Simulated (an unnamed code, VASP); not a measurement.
# Cross-check of AlP between VASP and the unnamed code

Wanted: the spread between two codes on one cell, functional and k mesh. The structure shown is the end of the unnamed-code relaxation below. Other levels of theory on this material are compared in a session of their own.

Main program and level: unnamed code; plane waves, with VASP 6.6.1 beside it; LDA.

## (1) Set-up

Symmetry: R3m, No. 160, trigonal system. The conventional cell has a = 3.958 Å, b = 3.958 Å, c = 9.260 Å, α = 90.00°, β = 90.00°, γ = 120.00°. Nearest to Al lie 4 P at 2.36 to 2.40 Å. P has 4 Al at 2.36 to 2.40 Å nearest. Farther neighbours are not listed.

## (2) the unnamed code: relaxation, LDA

The unnamed code runs on its PAW soft_1 files.

This run makes the geometry at which the two programs are then compared.

File input.yaml:

```yaml
crystal:
  lattice:
    - [-0.074269479, 2.7241880027, 2.7241880027]
    - [2.7241880027, -0.074269479, 2.7241880027]
    - [2.7241880027, 2.7241880027, -0.074269479]
  atoms:
    - { symbol: Al, position: [0.0015383923, 0.0015383923, 0.0015383923] }
    - { symbol: P, position: [0.7484616077, 0.7484616077, 0.7484616077] }
  conventional_axes: [[-1, 1, 0], [0, -1, 1], [1, 1, 1]]
kpoints:
  mp_grid: { grid: [12, 12, 12] }
hamiltonian:
  xc: lda
  pseudopotentials: { kind: paw, paw: { folder: soft_1 }, xc_functional: pbe }
scf:
  occupations: { method: gaussian, width: 0.02 }
output:
  forces: true
  stress: true
  eigenvalues: true
relax:
  adjacent_minimum: "off"
  f_tol: 0.001
  max_steps: 60
  cell: { stress_tol: 0.01, fix: [a, b, gamma] }
```

Started as:

```sh
> dft run input.yaml --threads 4 --pin off --max-ram 10240MiB --backend cpu --events-out ev --progress --plain --runs-dir out
```

Numbers of over 12 decimals in the logs are rounded to 6 here.

What it wrote:

```text
Engine: dft, x86_64-unknown-linux-gnu
Pseudopotentials: kind: paw
Pseudopotential: Al, paw, valence charge 3, recommended cutoff 420 eV (normal), soft_1/Al.paw
Pseudopotential: P, paw, valence charge 5, recommended cutoff 420 eV (normal), soft_1/P.paw
Functional definition: SPW92
  exchange = slater_x
  correlation = pw_c
Crystal: 2 atoms, lattice volume = 42.087 Å³
Basis set: ecut = 420 eV, 845 PW (Γ)
Bands: 8, of which v1, the nominal top of the filled ones, is band 4 counted from 1 (3 counted from 0)
Symmetry: 6 space group operations
Space group: R3m (ITA 160), of the structure as read, at distance tolerance 3.5e-5 Å
k-points: 189 of 1728 (time reversal used)
Non-local potential: Al, projectors of the file, l = 0: 2, l = 1: 2, l = 2: 1
Non-local potential: P, projectors of the file, l = 0: 2, l = 1: 2, l = 2: 1
PAW form: soft (Blöchl's): semilocal exchange-correlation on the pseudo side does not see the compensation charge
PAW frozen core: Al, regenerated for the run's functional, and the local potential with it (the file was generated under x = pbe(κ = 0.804, μ = 0.219515), c = pbe(β = 0.066725))
PAW frozen core: P, regenerated for the run's functional, and the local potential with it (the file was generated under x = pbe(κ = 0.804, μ = 0.219515), c = pbe(β = 0.066725))
PAW one-centre angular grid: Al, 110 points (default); XC on 64 Gauss nodes
PAW one-centre angular grid: P, 110 points (default); XC on 64 Gauss nodes
Initial density: superposition of atomic densities (chi_scale 0.1, normalization cell, long waves kept (reshape's long-wave potential 0.00 eV rms))
Initial wavefunctions: pseudopotential atomic-orbital guess
Functional: x = slater, c = lda
SCF iter   1: F=—  HF=-1240.356952 eV  |F-HF|=—  |Δ(HF+E_count)|=         —  Δρ=4.28e-2  dr2=1.03e0  ethr=3.10e-3  ⟨swp⟩=6.4  Hψ=15031  notcnv=0
preconditioner: auto → none  [insulator: Δε(μ)=2.050 eV  Ē_g=9.998 eV  σ=0.020 eV  W_gap=1.00  n_scr=8 (ndim 8)  ℏωp=16.2 eV  f_vac=0.000  D(μ)=0.00/eV (n_scr^D=0)  ε∞_Penn≈3.6]
SCF iter   2: F=—  HF=-1240.029349 eV  |F-HF|=—  |Δ(HF+E_count)|=   3.28e-1  Δρ=1.74e-2  dr2=9.13e-2  ethr=3.10e-3  ⟨swp⟩=3.5  Hψ=4920  notcnv=0
SCF iter   3: F=—  HF=-1240.002529 eV  |F-HF|=—  |Δ(HF+E_count)|=   2.68e-2  Δρ=5.99e-3  dr2=1.22e-2  ethr=1.14e-3  ⟨swp⟩=2.8  Hψ=2606  notcnv=0
SCF iter   4: F=—  HF=-1239.998924 eV  |F-HF|=—  |Δ(HF+E_count)|=   3.60e-3  Δρ=4.82e-4  dr2=9.48e-5  ethr=1.53e-4  ⟨swp⟩=2.5  Hψ=2275  notcnv=0
SCF iter   5: F=—  HF=-1239.998927 eV  |F-HF|=—  |Δ(HF+E_count)|=   2.65e-6  Δρ=9.53e-5  dr2=2.54e-6  ethr=1.18e-6  ⟨swp⟩=2.5  Hψ=2403  notcnv=0
SCF iter   6: F=—  HF=-1239.998926 eV  |F-HF|=—  |Δ(HF+E_count)|=   6.41e-7  Δρ=2.80e-5  dr2=1.30e-7  ethr=3.18e-8  ⟨swp⟩=2.4  Hψ=2283  notcnv=0
SCF iter   7: F=-1239.998926 eV  HF=-1239.998926 eV  |F-HF|=3.05e-9  |Δ(HF+E_count)|=   3.04e-9  Δρ=3.49e-6  dr2=5.12e-9  ethr=1.25e-9  ⟨swp⟩=6.3  Hψ=8705  notcnv=0
SCF 1 converged in 7 iterations: F = -1239.998926 eV  dr2 = 5.12e-9
  greatest PAW one-centre occupation: 0.770 electrons in one spin orbital (limit 2), on the P atom at site 1 (counted from 0), in its partial waves of l = 0
relax step   1: F+E_penalty+E_count = -1239.99892608 eV  Δ(F+E_penalty+E_count) = +0.000e0 eV  max|allowed force component| = 4.166e-2 eV/Å  Δτ_max = 0.0000 Å  P = -3.892 GPa  Ω = 42.087 Å³  fix = [a, b, gamma]  reactions: a -5.590, b -5.590 GPa  (7 SCF iters, dr2 threshold 1.00e-7 eV, accepted)
[...]
relax step   2: F+E_penalty+E_count = -1239.99974746 eV  Δ(F+E_penalty+E_count) = -8.214e-4 eV  max|allowed force component| = 7.450e-3 eV/Å  Δτ_max = 0.0059 Å  P = -3.540 GPa  Ω = 41.869 Å³  energy of the carried Pulay correction = +1.969e-5 eV  fix = [a, b, gamma]  reactions: a -5.334, b -5.334 GPa  (4 SCF iters, dr2 threshold 2.00e-7 eV, accepted)
[...]
relax step   3: F+E_penalty+E_count = -1239.99975575 eV  Δ(F+E_penalty+E_count) = -8.285e-6 eV  max|allowed force component| = 2.147e-3 eV/Å  Δτ_max = 0.0006 Å  P = -3.534 GPa  Ω = 41.863 Å³  energy of the carried Pulay correction = +2.026e-5 eV  fix = [a, b, gamma]  reactions: a -5.316, b -5.316 GPa  (3 SCF iters, dr2 threshold 5.52e-9 eV, accepted)
[...]
relax step   4: F+E_penalty+E_count = -1239.99975629 eV  Δ(F+E_penalty+E_count) = -5.463e-7 eV  max|allowed force component| = 3.275e-5 eV/Å  Δτ_max = 0.0001 Å  P = -3.542 GPa  Ω = 41.867 Å³  energy of the carried Pulay correction = +1.991e-5 eV  fix = [a, b, gamma]  reactions: a -5.314, b -5.314 GPa  (3 SCF iters, dr2 threshold 2.26e-9 eV, accepted)
[...]
relax step   5: F+E_penalty+E_count = -1239.99973585 eV  Δ(F+E_penalty+E_count) = +2.044e-5 eV  max|allowed force component| = 3.700e-5 eV/Å  Δτ_max = 0.0000 Å  P = -3.543 GPa  Ω = 41.867 Å³  fix = [a, b, gamma]  reactions: a -5.315, b -5.315 GPa  stress off target by 1.71e-4 GPa on what of the cell is left free  SCF on the basis re-selected at this cell (its energy is not comparable with the rows above)  (5 SCF iters)
basis re-selected at this cell: Δ(F+E_penalty+E_count) = +2.044e-5 eV, ΔP = -0.001 GPa vs the last step (what re-selecting the basis moved, of the pressure what is left beyond the Pulay correction that the steps carried, after the strain that the cell walked since its last selection, with what the two solves' SCF thresholds leave and, on support functions, any second-order correction that the steps lacked; it is no m [...]
SCF converged after 5 iterations
Free energy (F): -1239.999736 eV
Harris-Foulkes:  -1239.999736 eV  (|F-HF|=0.00e0)
Internal energy: -1239.999736 eV  (E = F + TS)
E sigma→0 (E₀):  -1239.999736 eV
Fermi energy:    5.419660 eV
--- Per-component energies (eV) ---
  E_band       = 1.583711
  E_kinetic    = 91.184604
  E_local      = -82.046532  (includes V_loc(G=0)·N_el)
  E_nonlocal   = 44.255788
  E_hartree    = 25.409992
  E_xc         = -109.408451
  E_vxc        = -90.527184  (∫ρ·V_xc dr)
  E_paw        = -974.503675  (= ΣΔE_a)
  E_vpaw       = -12.102949  (= ΣTr[D̂ρ^β])
  E_aug_tail   = -0.000003  (compensation charges beyond the density's cutoff)
  E_ewald      = -235.064528
  E_core_change = 0.173068  (= ΣΔE_core)
  E_smearing   = -0.000000  (= −TS)
  E_closure    = -0.000000  (closes the sum)
  Σ components = -1239.999736   (vs F -1239.999736, Δ=0.00e0)
--- Forces (eV/Å), atoms counted from 1 ---
  atom   1  Al     0.00003686     0.00003686     0.00003686
  atom   2  P     -0.00003713    -0.00003713    -0.00003713
  max |Σ_I F_I| component: 2.69e-7 eV/Å
--- Stress (GPa, compression-positive) ---
       -3.543411       1.771620       1.771620
        1.771620      -3.543411       1.771620
        1.771620       1.771620      -3.543411
  P = ⅓ Tr σ = -3.5434 GPa (-35.434 kbar)
--- Band table (eV; the first three rows and the last of 189) ---
  k-point 0: bands = ["-6.7593", "4.4816", "4.4816", "4.8086", "7.3420", "8.8468", "8.8468", "9.5105"]
  k-point 1: bands = ["-6.6861", "3.8521", "4.4222", "4.7095", "7.7677", "8.9781", "8.9953", "9.5946"]
  k-point 2: bands = ["-6.4722", "2.6226", "4.2761", "4.5291", "7.9483", "9.2749", "9.5867", "10.0400"]
  k-point 188: bands = ["-4.9765", "-0.7554", "3.6347", "3.6347", "6.7598", "9.0761", "9.0761", "12.3262"]
--- Relaxed structure (4 steps of the walk, 4 accepted, 1 SCFs on fresh bases) ---
  F+E_penalty+E_count = -1239.99973585 eV   max|allowed force component| = 3.700e-5 eV/Å   (the final SCF, on the basis selected at the relaxed cell)
  cell:  # Å, volume = 41.8666 Å³
    - [-0.083632, 2.714826, 2.714826]
    - [2.714826, -0.083632, 2.714826]
    - [2.714826, 2.714826, -0.083632]
  atoms:
    - { symbol: Al, position: [0.00224449, 0.00224449, 0.00224449] }
    - { symbol: P, position: [0.747756, 0.747756, 0.747756] }
```

Wall time 6.7 s (4 threads of Intel Xeon Platinum 8488C (Sapphire Rapids), shared host); peak memory 0.49 GiB.

## (3) VASP: single point, LDA

The same cell, functional (in two slightly different forms), mesh and smearing now go to VASP, with its own data sets.

Lines of VASP's logs that name or quote its potential files are left out.

File INCAR:

```
SYSTEM = AlP
PREC = Accurate
ENCUT = 500
EDIFF = 1E-06
NELM = 120
ISMEAR = 0
SIGMA = 0.02
LREAL = .FALSE.
ALGO = Normal
GGA = PW92
NBANDS = 10
LORBIT = 11
LWAVE = .FALSE.
LCHARG = .FALSE.
ISIF = 2
LASPH = .TRUE.
GGA_COMPAT = .FALSE.
EFERMI = MIDGAP
KPAR = 2
```

File POSCAR:

```
AlP
1.0
   -0.0836316211      2.7148258606      2.7148258606
    2.7148258606     -0.0836316211      2.7148258606
    2.7148258606      2.7148258606     -0.0836316211
Al P
1 1
Direct
    0.0022444904      0.0022444904      0.0022444904
    0.7477555096      0.7477555096      0.7477555096
```

File KPOINTS:

```
Automatic mesh
0
Gamma
12 12 12
0 0 0
```

PAW data sets: Al and P (LDA family, release 64).

Started as:

```sh
> mpirun -np 2 vasp_std
```

What it wrote:

```text
[banner, memory and clock lines left out]
running    2 mpi-ranks, on    1 nodes
 distrk:  each k-point on    1 cores,    2 groups
 distr:  one band on    1 cores,    1 groups

 POSCAR found type information on POSCAR AlP
 POSCAR found :  2 types and       2 ions
|                                                                             |
|               ----> ADVICE to this user running VASP <----                  |
|                                                                             |
|     You enforced a specific xc type in the INCAR file but a different       |
|     [... a line on the potential file left out ...]
|     I HOPE YOU KNOW WHAT YOU ARE DOING!                                     |
|                                                                             |

 LDA part: xc-table for (Slater(with rela. corr.)+PW92), standard interpolation
 POSCAR, INCAR and KPOINTS ok, starting setup
 FFT: planning ... GRIDC
 FFT: planning ... GRID_SOFT
 FFT: planning ... GRID
 WAVECAR not read
 entering main loop
       N       E                     dE             d eps       ncg     rms          rms(c)
DAV:   1     0.104733290468E+02    0.10473E+02   -0.31006E+03  3788   0.594E+02
DAV:   2    -0.109532701029E+02   -0.21427E+02   -0.20547E+02  5020   0.899E+01
DAV:   3    -0.117865437649E+02   -0.83327E+00   -0.83185E+00  4772   0.181E+01
DAV:   4    -0.117930322017E+02   -0.64884E-02   -0.64877E-02  4602   0.191E+00
DAV:   5    -0.117931091991E+02   -0.76997E-04   -0.76997E-04  4712   0.194E-01    0.450E+00
DAV:   6    -0.114335607150E+02    0.35955E+00   -0.75536E-01  4214   0.336E+00    0.277E+00
DAV:   7    -0.113728237366E+02    0.60737E-01   -0.22046E-01  4736   0.197E+00    0.140E+00
DAV:   8    -0.113675192348E+02    0.53045E-02   -0.17876E-02  4086   0.652E-01    0.196E-01
DAV:   9    -0.113673423801E+02    0.17685E-03   -0.13012E-03  4204   0.191E-01    0.686E-02
DAV:  10    -0.113673587047E+02   -0.16325E-04   -0.54301E-05  4394   0.418E-02    0.179E-02
DAV:  11    -0.113673610869E+02   -0.23822E-05   -0.61783E-06  4410   0.147E-02    0.123E-02
DAV:  12    -0.113673609035E+02    0.18337E-06   -0.84172E-07  2148   0.449E-03
   1 F= -.11367361E+02 E0= -.11367361E+02  d E =0.000000E+00
```

OUTCAR, selected parts (step 3):

```text
ion  position               nearest neighbor table
   1  0.002  0.002  0.002-   2 2.36   2 2.40   2 2.40   2 2.40
   2  0.748  0.748  0.748-   1 2.36   1 2.40   1 2.40   1 2.40

  LATTYP: Found a trigonal (rhomboedric) cell.
 ALAT       =     3.8402543086
 COS(alpha) =     0.4689719579

 Subroutine GETGRP returns: Found  6 space group operations
 (whereof  6 operations were pure point group operations)

The static configuration has the point symmetry C_3v.

 Found    189 irreducible k-points:

   k-points           NKPTS =    189   k-points in BZ     NKDIM =    189   number of bands    NBANDS=     10

   dimension x,y,z NGX =    28 NGY =   28 NGZ =   28
   dimension x,y,z NGXF=    56 NGYF=   56 NGZF=   56

   ENCUT  =  500.0 eV  36.75 Ry    6.06 a.u.   7.00  7.00  7.00*2*pi/ulx,y,z

   NELECT =       8.0000    total number of electrons

 k-points in reciprocal lattice and weights: Automatic mesh
   0.00000000  0.00000000  0.00000000       0.001
   0.08333333  0.00000000  0.00000000       0.003
   0.16666667  0.00000000  0.00000000       0.003
   0.25000000  0.00000000  0.00000000       0.003
   0.33333333  0.00000000  0.00000000       0.003
   0.41666667 -0.00000000 -0.00000000       0.003
   0.50000000  0.00000000  0.00000000       0.002
   0.08333333  0.08333333  0.00000000       0.003
   0.16666667  0.08333333 -0.00000000       0.007
[...]
-0.41666667  0.50000000  0.41666667       0.003
   0.50000000  0.50000000  0.50000000       0.001

 average (electrostatic) potential at core
       1 -73.6149       2 -84.0472

 E-fermi :   5.0318

 k-point     1 :       0.0000    0.0000    0.0000
  band No.  band energies     occupation
      1      -7.1447      2.00000
      2       4.0936      2.00000
      3       4.0936      2.00000
      4       4.4220      2.00000
      5       6.9685      0.00000
      6       8.4592      0.00000
      7       8.4592      0.00000
      8       9.1249      0.00000
      9      12.9966      0.00000
    ...

 k-point     2 :       0.0833    0.0000    0.0000
  band No.  band energies     occupation
      1      -7.0714      2.00000
      2       3.4651      2.00000
      3       4.0340      2.00000
      4       4.3225      2.00000
      5       7.3918      0.00000
      6       8.5912      0.00000
      7       8.6092      0.00000
      8       9.2095      0.00000
      9      12.6932      0.00000
    ...

 k-point     3 :       0.1667    0.0000    0.0000
  band No.  band energies     occupation
      1      -6.8572      2.00000
      2       2.2355      2.00000
      3       3.8873      2.00000
      4       4.1414      2.00000
      5       7.5680      0.00000
      6       8.8898      0.00000
      7       9.2014      0.00000
      8       9.6588      0.00000
      9      12.2570      0.00000
    ...

  Total       -0.9249558     -0.9249558     -0.9249558      0.4657171      0.4657171      0.4657171
  in kB      -35.3967645    -35.3967645    -35.3967645     17.8223394     17.8223394     17.8223394
  external PRESSURE =     -35.3967645 kB  Pullay stress =       0.0000000 kB

  energy-cutoff  :      500.00
  volume of cell :       41.87
      direct lattice vectors                 reciprocal lattice vectors
    -0.083631621  2.714825861  2.714825861    -0.175874797  0.181464918  0.181464918
     2.714825861 -0.083631621  2.714825861     0.181464918 -0.175874797  0.181464918
     2.714825861  2.714825861 -0.083631621     0.181464918  0.181464918 -0.175874797

 POSITION                                       TOTAL-FORCE (eV/Angst)
 -----------------------------------------------------------------------------------
      0.01200      0.01200      0.01200         0.000689      0.000689      0.000689
      3.99752      3.99752      3.99752        -0.000689     -0.000689     -0.000689
 -----------------------------------------------------------------------------------
    total drift:                               -0.000070     -0.000070     -0.000070

  FREE ENERGIE OF THE ION-ELECTRON SYSTEM (eV)
  ---------------------------------------------------
  free  energy   TOTEN  =       -11.3673609035 eV

  energy  without entropy=      -11.3673609035  energy(sigma->0) =      -11.36736090

 total charge
# of ion       s       p       d       tot
------------------------------------------
    1        0.402   0.380   0.000   0.782
    2        1.016   1.573   0.000   2.589
--------------------------------------------------
tot          1.418   1.953   0.000   3.371

[... 3 further parts left out ...]
```

The run ends at a pressure of -3.54 GPa, with forces up to 0.0012 eV/Å.

## (4) Side by side

Known differences besides the potentials themselves: the cutoff is 420 eV in the unnamed code and 500 eV in VASP; VASP's log shows a relativistic correction to its local exchange, the unnamed code's none; the unnamed code's pressure holds a Pulay correction, VASP's none. Total energies have different zeros and are not compared.

The two programs side by side:

```tsv
quantity	unnamed code	VASP	difference
pressure (GPa)	-3.54	-3.54	0.00
gap on the k mesh (eV)	1.222	1.220	+0.003
```

A gap on the mesh is an upper bound, since the band edges may lie between its points.

## (5) Outcome

| Item | Value |
| --- | --- |
| difference in gap on the k mesh (single point, LDA) | 0.0029 eV |

The difference in gap on the k mesh is 0.0029 eV (single point, LDA), within the 0.08 eV picked in this series as the mark of a large difference. 6 further pairs of this series are not shown here. How closely two codes agree says nothing of how well the functional describes the real material.

[Lines on the potential files, build, host, timing and source positions are cut from VASP's logs without a mark.]

[Logs are printed without paths, hosts, clocks, repeated set-up lines and the standing remarks that a program may print on its own settings, such as how far it seeks lower states.]

[Hosts, paths, dates, database ids (printed as entryN), source tags and the programs' standing remarks are cut or masked in the printed files.]

[VASP runs that did not converge can be left out without a line of their own.]
